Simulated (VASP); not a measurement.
# GaPt3 (Pm-3m) in VASP: settings compared

Aim: see how the results for GaPt3 move with the level of theory and the settings. Levels: BLYP, PBEsol, LDA. Tasks: single point.

Program: VASP 6.6.1. These are calculated values, not measurements. Logs are shortened: lines on timing, memory, paths and dates and some standing lists are left out, and cuts for length are marked.

## 1. The cell of the first run

The structure is cubic, space group Pm-3m (No. 221). Conventional cell: a = 3.910 Å, b = 3.910 Å, c = 3.910 Å, α = 90.00°, β = 90.00°, γ = 90.00°. Ga (site symmetry m-3m) has 12 Pt at 2.76 Å within 3.6 Å. Within 3.6 Å of Pt (site symmetry 4/mmm) lie 4 Ga at 2.76 Å and 8 Pt at 2.76 Å.

## 2. Single point, BLYP

File INCAR:

```
SYSTEM = GaPt3
AGGAC = 1.0 ; AGGAX = 1.0
ALDAC = 0.0 ; ALDAX = 1.0
ALGO = Normal ; EDIFF = 1E-6
ENCUT = 520 ; GGA = B5
ISIF = 2 ; ISMEAR = 0
LASPH = .True. ; LCHARG = .False.
LREAL = .False. ; LWAVE = .False.
NBANDS = 30 ; NELM = 60
PREC = Accurate ; SIGMA = 0.15
```

File KPOINTS:

```
k-points
0
Gamma
  6 6 6
  0 0 0
```

File POSCAR:

```
GaPt3
1.0
    3.9098780000      0.0000000000      0.0000000000
    0.0000000000      3.9098780000      0.0000000000
    0.0000000000      0.0000000000      3.9098780000
Ga Pt
1 3
Direct
    0.0000000000      0.0000000000      0.0000000000
    0.0000000000      0.5000000000      0.5000000000
    0.5000000000      0.5000000000      0.0000000000
    0.5000000000      0.0000000000      0.5000000000
```

Potentials or basis: VASP PAW PBE potentials, release 64 (Ga_d, Pt).

Started as:

```sh
$ cat potpaw_PBE.64/Ga_d/POTCAR potpaw_PBE.64/Pt/POTCAR > POTCAR
$ mpirun -np 1 vasp_std > vasp.out
```

OUTCAR:

```text
SYSTEM = GaPt3
   EDIFF = 1E-6
   ENCUT = 520
   GGA = B5
   ISIF = 2
   ISMEAR = 0
   LASPH = .True.
   LREAL = .False.
   NELM = 60
   PREC = Accurate

 ion  position               nearest neighbor table
   1  0.000  0.000  0.000-   2 2.76   3 2.76   4 2.76   2 2.76   4 2.76   2 2.76   3 2.76   2 2.76
                             3 2.76   4 2.76   4 2.76   3 2.76
   2  0.000  0.500  0.500-   1 2.76   3 2.76   4 2.76   1 2.76   3 2.76   1 2.76   4 2.76   1 2.76
                             3 2.76   4 2.76   3 2.76   4 2.76
   3  0.500  0.500  0.000-   1 2.76   2 2.76   4 2.76   2 2.76   4 2.76   1 2.76   4 2.76   4 2.76
                             1 2.76   2 2.76   2 2.76   1 2.76
   4  0.500  0.000  0.500-   1 2.76   2 2.76   3 2.76   1 2.76   3 2.76   2 2.76   3 2.76   3 2.76
                             1 2.76   2 2.76   1 2.76   2 2.76

  LATTYP: Found a simple cubic cell.
 ALAT       =     3.9098780000

  Lattice vectors:

 A1 = (   3.9098780000,   0.0000000000,   0.0000000000)
 A2 = (   0.0000000000,   3.9098780000,   0.0000000000)
 A3 = (   0.0000000000,   0.0000000000,   3.9098780000)

Analysis of symmetry for initial positions (statically):
=====================================================================
 Subroutine PRICEL returns:
 Original cell was already a primitive cell.

 Routine SETGRP: Setting up the symmetry group for a
 simple cubic supercell.

 Subroutine GETGRP returns: Found 48 space group operations
 (whereof 48 operations were pure point group operations)
 out of a pool of 48 trial point group operations.

The static configuration has the point symmetry O_h .

Analysis of symmetry for dynamics (positions and initial velocities):
=====================================================================
 Subroutine PRICEL returns:
 Original cell was already a primitive cell.

 Routine SETGRP: Setting up the symmetry group for a
 simple cubic supercell.

 Subroutine GETGRP returns: Found 48 space group operations
 (whereof 48 operations were pure point group operations)
 out of a pool of 48 trial point group operations.

The dynamic configuration has the point symmetry O_h .

 Subroutine INISYM returns: Found 48 space group operations
 (whereof 48 operations are pure point group operations),
 and found     1 'primitive' translations

----------------------------------------------------------------------------------------

                                     Primitive cell

  volume of cell :      59.7709

  direct lattice vectors                    reciprocal lattice vectors
     3.909878000  0.000000000  0.000000000     0.255762456  0.000000000  0.000000000
     0.000000000  3.909878000  0.000000000     0.000000000  0.255762456  0.000000000
     0.000000000  0.000000000  3.909878000     0.000000000  0.000000000  0.255762456

  length of vectors
     3.909878000  3.909878000  3.909878000     0.255762456  0.255762456  0.255762456

  position of ions in fractional coordinates (direct lattice)
     0.000000000  0.000000000  0.000000000
     0.000000000  0.500000000  0.500000000
     0.500000000  0.500000000  0.000000000
     0.500000000  0.000000000  0.500000000

  ion indices of the primitive-cell ions
   primitive index   ion index
                 1           1
                 2           2
                 3           3
                 4           4

----------------------------------------------------------------------------------------

 KPOINTS: k-points

Automatic generation of k-mesh.
 Grid dimensions read from file:
 generate k-points for:    6    6    6

 Generating k-lattice:

  Cartesian coordinates                     Fractional coordinates (reciprocal lattice)
     0.042627076  0.000000000  0.000000000     0.166666667  0.000000000  0.000000000
     0.000000000  0.042627076  0.000000000     0.000000000  0.166666667  0.000000000
     0.000000000  0.000000000  0.042627076     0.000000000  0.000000000  0.166666667

  Length of vectors
     0.042627076  0.042627076  0.042627076

  Shift w.r.t. Gamma in fractional coordinates (k-lattice)
     0.000000000  0.000000000  0.000000000

 Subroutine IBZKPT returns following result:
 ===========================================

 Found     20 irreducible k-points:

 Following reciprocal coordinates:
            Coordinates               Weight
  0.000000  0.000000  0.000000      1.000000
  0.166667  0.000000  0.000000      6.000000
  0.333333  0.000000  0.000000      6.000000
  0.500000  0.000000  0.000000      3.000000
  0.166667  0.166667  0.000000     12.000000
  0.333333  0.166667  0.000000     24.000000
[... 12 lines left out ...]
  0.500000  0.500000  0.333333      6.000000
  0.500000  0.500000  0.500000      1.000000
   k-points           NKPTS =     20   k-points in BZ     NKDIM =     20   number of bands    NBANDS=     30
   number of dos      NEDOS =    301   number of ions     NIONS =      4
   total plane-waves  NPLWV =  27000
   dimension x,y,z NGX =    30 NGY =   30 NGZ =   30
   dimension x,y,z NGXF=    60 NGYF=   60 NGZF=   60
   ions per type =               1   3
   NGX,Y,Z   is equivalent  to a cutoff of  12.76, 12.76, 12.76 a.u.
   NGXF,Y,Z  is equivalent  to a cutoff of  25.51, 25.51, 25.51 a.u.
 SYSTEM =  GaPt3
   PREC   = accura    normal or accurate (medium, high low for compatibility)
   ISTART =      0    job   : 0-new  1-cont  2-samecut
   ICHARG =      2    charge: 1-file 2-atom 10-const
   ISPIN  =      1    spin polarized calculation?
   LNONCOLLINEAR =      F non collinear calculations
   LSORBIT =      F    spin-orbit coupling
   LASPH  =      T    aspherical Exc in radial PAW
   ENCUT  =  520.0 eV  38.22 Ry    6.18 a.u.   7.27  7.27  7.27*2*pi/ulx,y,z
   NELM   =     60;   NELMIN=  2; NELMDL= -5     # of ELM steps
   EDIFF  = 0.1E-05   stopping-criterion for ELM
   LREAL  =      F    real-space projection
   EDIFFG = 0.1E-04   stopping-criterion for IOM
   NSW    =      0    number of steps for IOM
   IBRION =     -1    ionic relax: 0-MD 1-quasi-New 2-CG
   NFREE  =      0    steps in history (QN), initial steepest desc. (CG)
   ISIF   =      2    stress and relaxation
   ISYM   =      2    0-nonsym 1-usesym 2-fastsym
   POTIM  = 0.5000    time-step for ionic-motion
   TEBEG  =    0.0;   TEEND  =   0.0 temperature during run
   PSTRESS=    0.0 pullay stress
   NELECT =      43.0000    total number of electrons
   NUPDOWN=      -1.0000    fix difference up-down
   EMIN   =  10.00;   EMAX   =-10.00  energy-range for DOS
   EFERMI =   0.00;   METHOD = LEGACY
   ISMEAR =     0;   SIGMA  =   0.15  broadening in eV -4-tet -1-fermi 0-gaus
   EFERMI_NEDOS =   21; number of points for ismear=-14 and -15
   IALGO  =     38    algorithm
   IMIX   =      4    mixing-type and parameters
     AMIX     =   0.40;   BMIX     =  1.00
     AMIX_MAG =   1.60;   BMIX_MAG =  1.00
  volume/ion in A,a.u.               =      14.94       100.84
  Fermi-wavevector in a.u.,A,eV,Ry     =   1.466902  2.772043 29.277038  2.151802
  Thomas-Fermi vector in A             =   2.582584
   LORBIT       =      0    0 simple, 1 ext, 2 COOP (PROOUT), +10 PAW based schemes
   GGA     = B5    functional components
   LHFCALC =     F    Hartree Fock is set to
   AEXX    =    0.0000 exact exchange contribution
   IVDW    =     0    specifies the selected vdW correction
   LEPSILON=     F    determine dielectric tensor
   LRPA    =     F    only Hartree local field effects (RPA)
 non-spin polarized calculation
 Gauss-broadening in eV      SIGMA  =   0.15
  energy-cutoff  :      520.00
  volume of cell :       59.77
 maximum number of plane-waves:      1640
 NGX is ok and might be reduce to    30
   NGX = 15   NGY = 15   NGZ = 15

 number of electron      42.9999992 magnetization

 Free energy of the ion-electron system (eV)
  ---------------------------------------------------
  ext. energy  EPLUGINS =         0.00000000
  ---------------------------------------------------
  free energy    TOTEN  =       -18.30387584 eV

  energy without entropy =      -18.26613070  energy(sigma->0) =      -18.28500327

 E-fermi :  10.9525     XC(G=0): -12.5686

 val. band max:       10.8900755602   @ k =   0.3333   0.3333   0.3333
 cond. band min:      10.9645006063   @ k =   0.5000   0.1667   0.0000
 fundamental gap:      0.0744250461
 Fermi energy:        10.9524667103

 k-point     1 :       0.0000    0.0000    0.0000
  band No.  band energies     occupation
      1      -4.0592      2.00000
      2      -4.0592      2.00000
      3      -4.0430      2.00000
      4      -4.0430      2.00000
      5      -4.0430      2.00000
      6       0.0588      2.00000
[... 22 lines left out ...]
     29      19.8266      0.00000
     30      19.8266      0.00000

 k-point     2 :       0.1667    0.0000    0.0000
  band No.  band energies     occupation
      1      -4.0526      2.00000
      2      -4.0460      2.00000
      3      -4.0413      2.00000
      4      -4.0364      2.00000
      5      -4.0364      2.00000
      6       0.3951      2.00000
[... 22 lines left out ...]
     29      19.9841      0.00000
     30      21.4295      0.00000

 k-point     3 :       0.3333    0.0000    0.0000
  band No.  band energies     occupation
      1      -4.0395      2.00000
      2      -4.0381      2.00000
      3      -4.0233      2.00000
      4      -4.0233      2.00000
      5      -4.0198      2.00000
      6       1.3534      2.00000
[... 22 lines left out ...]
     29      20.1028      0.00000
     30      20.3876      0.00000

 k-point     4 :       0.5000    0.0000    0.0000
  band No.  band energies     occupation
      1      -4.0364      2.00000
      2      -4.0330      2.00000
      3      -4.0167      2.00000
      4      -4.0167      2.00000
      5      -4.0067      2.00000
      6       2.4925      2.00000
[... 484 lines left out ...]
     29      23.2958      0.00000
     30      23.7289      0.00000

 k-point    19 :       0.5000    0.5000    0.3333
  band No.  band energies     occupation
      1      -4.0604      2.00000
      2      -4.0515      2.00000
      3      -4.0515      2.00000
      4      -3.9941      2.00000
      5      -3.9842      2.00000
      6       2.6373      2.00000
[... 22 lines left out ...]
     29      23.7127      0.00000
     30      25.4746      0.00000

 k-point    20 :       0.5000    0.5000    0.5000
  band No.  band energies     occupation
      1      -4.0627      2.00000
      2      -4.0627      2.00000
      3      -4.0627      2.00000
      4      -3.9871      2.00000
      5      -3.9871      2.00000
      6       2.4459      2.00000
[... 22 lines left out ...]
     29      25.2533      0.00000
     30      25.2533      0.00000

------------------------ aborting loop because EDIFF is reached ----------------------------------------

  FORCE on cell =-STRESS in cart. coord.  units (eV):
  Direction    XX          YY          ZZ          XY          YZ          ZX
  --------------------------------------------------------------------------------------
  -------------------------------------------------------------------------------------
  Total        7.5347274      7.5347274      7.5347274      0.0000000      0.0000000     -0.0000000
  in kB      201.9707643    201.9707643    201.9707643      0.0000000      0.0000000     -0.0000000
  external PRESSURE =     201.9707643 kB  Pullay stress =       0.0000000 kB

 VOLUME and BASIS-vectors are now :
 -----------------------------------------------------------------------------
  energy-cutoff  :      520.00
  volume of cell :       59.77
      direct lattice vectors                 reciprocal lattice vectors
     3.909878000  0.000000000  0.000000000     0.255762456  0.000000000  0.000000000
     0.000000000  3.909878000  0.000000000     0.000000000  0.255762456  0.000000000
     0.000000000  0.000000000  3.909878000     0.000000000  0.000000000  0.255762456

 POSITION                                       TOTAL-FORCE (eV/Angst)
 -----------------------------------------------------------------------------------
      0.00000      0.00000      0.00000         0.000000      0.000000      0.000000
      0.00000      1.95494      1.95494         0.000000      0.000000      0.000000
      1.95494      1.95494      0.00000         0.000000      0.000000      0.000000
      1.95494      0.00000      1.95494         0.000000      0.000000      0.000000
 -----------------------------------------------------------------------------------
    total drift:                                0.000000      0.000000     -0.000000

  FREE ENERGIE OF THE ION-ELECTRON SYSTEM (eV)
  ---------------------------------------------------
  free  energy   TOTEN  =       -18.3038758417 eV

  energy  without entropy=      -18.2661307030  energy(sigma->0) =      -18.28500327
```

Run time: 49 s. Hardware: 1 thread of Intel Xeon Platinum 8259CL at 2.50GHz (Skylake/Cascade Lake), shared host; peak memory 0.18 GiB.

Results:

- Free energy: -18.3039 eV
- Pressure: 20.2 GPa
- Band gap on the k mesh: zero (an odd number of electrons rules out a gap without spin polarisation)

Levels at points of the mesh, in eV from the Fermi level:
| k point | band 17 | band 18 | band 19 | band 20 | band 21 | band 22 | band 23 | band 24 | band 25 | band 26 |
| --- | --- | --- | --- | --- | --- | --- | --- | --- | --- | --- |
| (0.00, 0.00, 0.00) | -0.89 | 0.13 | 0.19 | 0.19 | 0.19 | 0.62 | 0.62 | 0.62 | 3.95 | 7.61 |
| (0.50, 0.00, 0.00) | -2.46 | -2.12 | -2.12 | -1.89 | -0.75 | 0.62 | 2.88 | 5.41 | 5.41 | 6.55 |
| (0.50, 0.50, 0.00) | -2.51 | -2.50 | -2.04 | -1.66 | -1.54 | -0.83 | 1.66 | 1.66 | 6.28 | 8.13 |
| (0.50, 0.50, 0.50) | -2.01 | -2.01 | -1.61 | -1.61 | -0.09 | 0.16 | 0.16 | 0.16 | 1.92 | 4.67 |

Caveat: the cell stands under pressure; the PAW data sets were made with another functional, which shifts forces and pressure a little; spin-orbit coupling is left out, which moves the levels of the heavy elements.

## 3. Single point, PBEsol

File INCAR:

```
PREC     = Accurate       # precision mode
ENCUT    = 520            # plane-wave cutoff, eV
EDIFF    = 1E-6           # SCF threshold, eV
ISMEAR   = 0              # smearing method
SIGMA    = 0.15           # smearing width, eV
LREAL    = False          # projectors in reciprocal space
LASPH    = True           # aspherical terms in the spheres
NELM     = 80             # most SCF steps
ALGO     = Normal         # electronic algorithm
ISIF     = 2              # what is computed and relaxed
LWAVE    = False          # write WAVECAR
LCHARG   = True           # write CHGCAR
GGA      = PS             # functional
LELF     = True           # ELF
LVHAR    = True         
NBANDS   = 30             # bands
```

File KPOINTS:

```
regular mesh
0
Gamma
  6 6 6
```

POSCAR is that of step 2.

Potentials or basis: VASP PAW PBE potentials, release 64 (Ga_d, Pt).

Started as:

```sh
$ cat potpaw_PBE.64/Ga_d/POTCAR potpaw_PBE.64/Pt/POTCAR > POTCAR
$ mpirun -np 1 vasp_std > vasp.out
```

OUTCAR:

```text
PREC = Accurate
   ENCUT = 520
   EDIFF = 1E-6
   ISMEAR = 0
   LREAL = False
   LASPH = True
   NELM = 80
   ISIF = 2
   GGA = PS

 ion  position               nearest neighbor table
   1  0.000  0.000  0.000-   2 2.76   3 2.76   4 2.76   2 2.76   4 2.76   2 2.76   3 2.76   2 2.76
                             3 2.76   4 2.76   4 2.76   3 2.76
   2  0.000  0.500  0.500-   1 2.76   3 2.76   4 2.76   1 2.76   3 2.76   1 2.76   4 2.76   1 2.76
                             3 2.76   4 2.76   3 2.76   4 2.76
   3  0.500  0.500  0.000-   1 2.76   2 2.76   4 2.76   2 2.76   4 2.76   1 2.76   4 2.76   4 2.76
[... 859 lines left out ...]
  -------------------------------------------------------------------------------------
  Total       -1.3438246     -1.3438246     -1.3438246     -0.0000000     -0.0000000      0.0000000
  in kB      -36.0216445    -36.0216445    -36.0216445     -0.0000000     -0.0000000      0.0000000
  external PRESSURE =     -36.0216445 kB  Pullay stress =       0.0000000 kB

 VOLUME and BASIS-vectors are now :
 -----------------------------------------------------------------------------
  energy-cutoff  :      520.00
  volume of cell :       59.77
      direct lattice vectors                 reciprocal lattice vectors
     3.909878000  0.000000000  0.000000000     0.255762456  0.000000000  0.000000000
     0.000000000  3.909878000  0.000000000     0.000000000  0.255762456  0.000000000
     0.000000000  0.000000000  3.909878000     0.000000000  0.000000000  0.255762456

 POSITION                                       TOTAL-FORCE (eV/Angst)
 -----------------------------------------------------------------------------------
      0.00000      0.00000      0.00000         0.000000      0.000000      0.000000
      0.00000      1.95494      1.95494         0.000000      0.000000      0.000000
      1.95494      1.95494      0.00000         0.000000      0.000000      0.000000
      1.95494      0.00000      1.95494         0.000000      0.000000      0.000000
 -----------------------------------------------------------------------------------
    total drift:                                0.000000      0.000000     -0.000000

  FREE ENERGIE OF THE ION-ELECTRON SYSTEM (eV)
  ---------------------------------------------------
  free  energy   TOTEN  =       -26.0480533119 eV

  energy  without entropy=      -26.0108963463  energy(sigma->0) =      -26.02947483
```

OSZICAR:

```text
N       E                     dE             d eps       ncg     rms          rms(c)
DAV:   1     0.333852667515E+03    0.33385E+03   -0.20605E+04  1378   0.205E+03
DAV:   2     0.541101902304E+01   -0.32844E+03   -0.30841E+03  1252   0.495E+02
DAV:   3    -0.267390575752E+02   -0.32150E+02   -0.31100E+02  1344   0.112E+02
DAV:   4    -0.276062142177E+02   -0.86716E+00   -0.86522E+00  1380   0.190E+01
DAV:   5    -0.276273023834E+02   -0.21088E-01   -0.21086E-01  1478   0.290E+00    0.200E+01
DAV:   6    -0.262041282337E+02    0.14232E+01   -0.33786E+00  1284   0.122E+01    0.962E+00
DAV:   7    -0.260722124144E+02    0.13192E+00   -0.18470E-01  1688   0.541E+00    0.434E+00
DAV:   8    -0.260492668079E+02    0.22946E-01   -0.29184E-02  1676   0.112E+00    0.466E-01
DAV:   9    -0.260481008826E+02    0.11659E-02   -0.63037E-03  1602   0.923E-01    0.554E-02
DAV:  10    -0.260480511921E+02    0.49691E-04   -0.29773E-04  1640   0.187E-01    0.354E-02
DAV:  11    -0.260480533599E+02   -0.21678E-05   -0.16897E-05  1454   0.270E-02    0.748E-03
DAV:  12    -0.260480533119E+02    0.48043E-07   -0.60313E-07   828   0.717E-03
   1 F= -.26048053E+02 E0= -.26029475E+02  d E =-.371570E-01
```

It took 32 s on 1 thread of Intel Xeon Platinum 8259CL at 2.50GHz (Skylake/Cascade Lake), shared host; peak memory 0.18 GiB.

What came out:

- Free energy: -26.0481 eV
- Pressure: -3.6 GPa
- Band gap on the k mesh: zero (an odd number of electrons rules out a gap without spin polarisation)

Caveat: the cell stands under tension; the PAW data sets were made with another functional, which shifts forces and pressure a little; spin-orbit coupling is left out, which moves the levels of the heavy elements.

(Part 1 of 2 ends here.)

The gap in the log of VASP goes by the Fermi energy; the results here count the filled bands.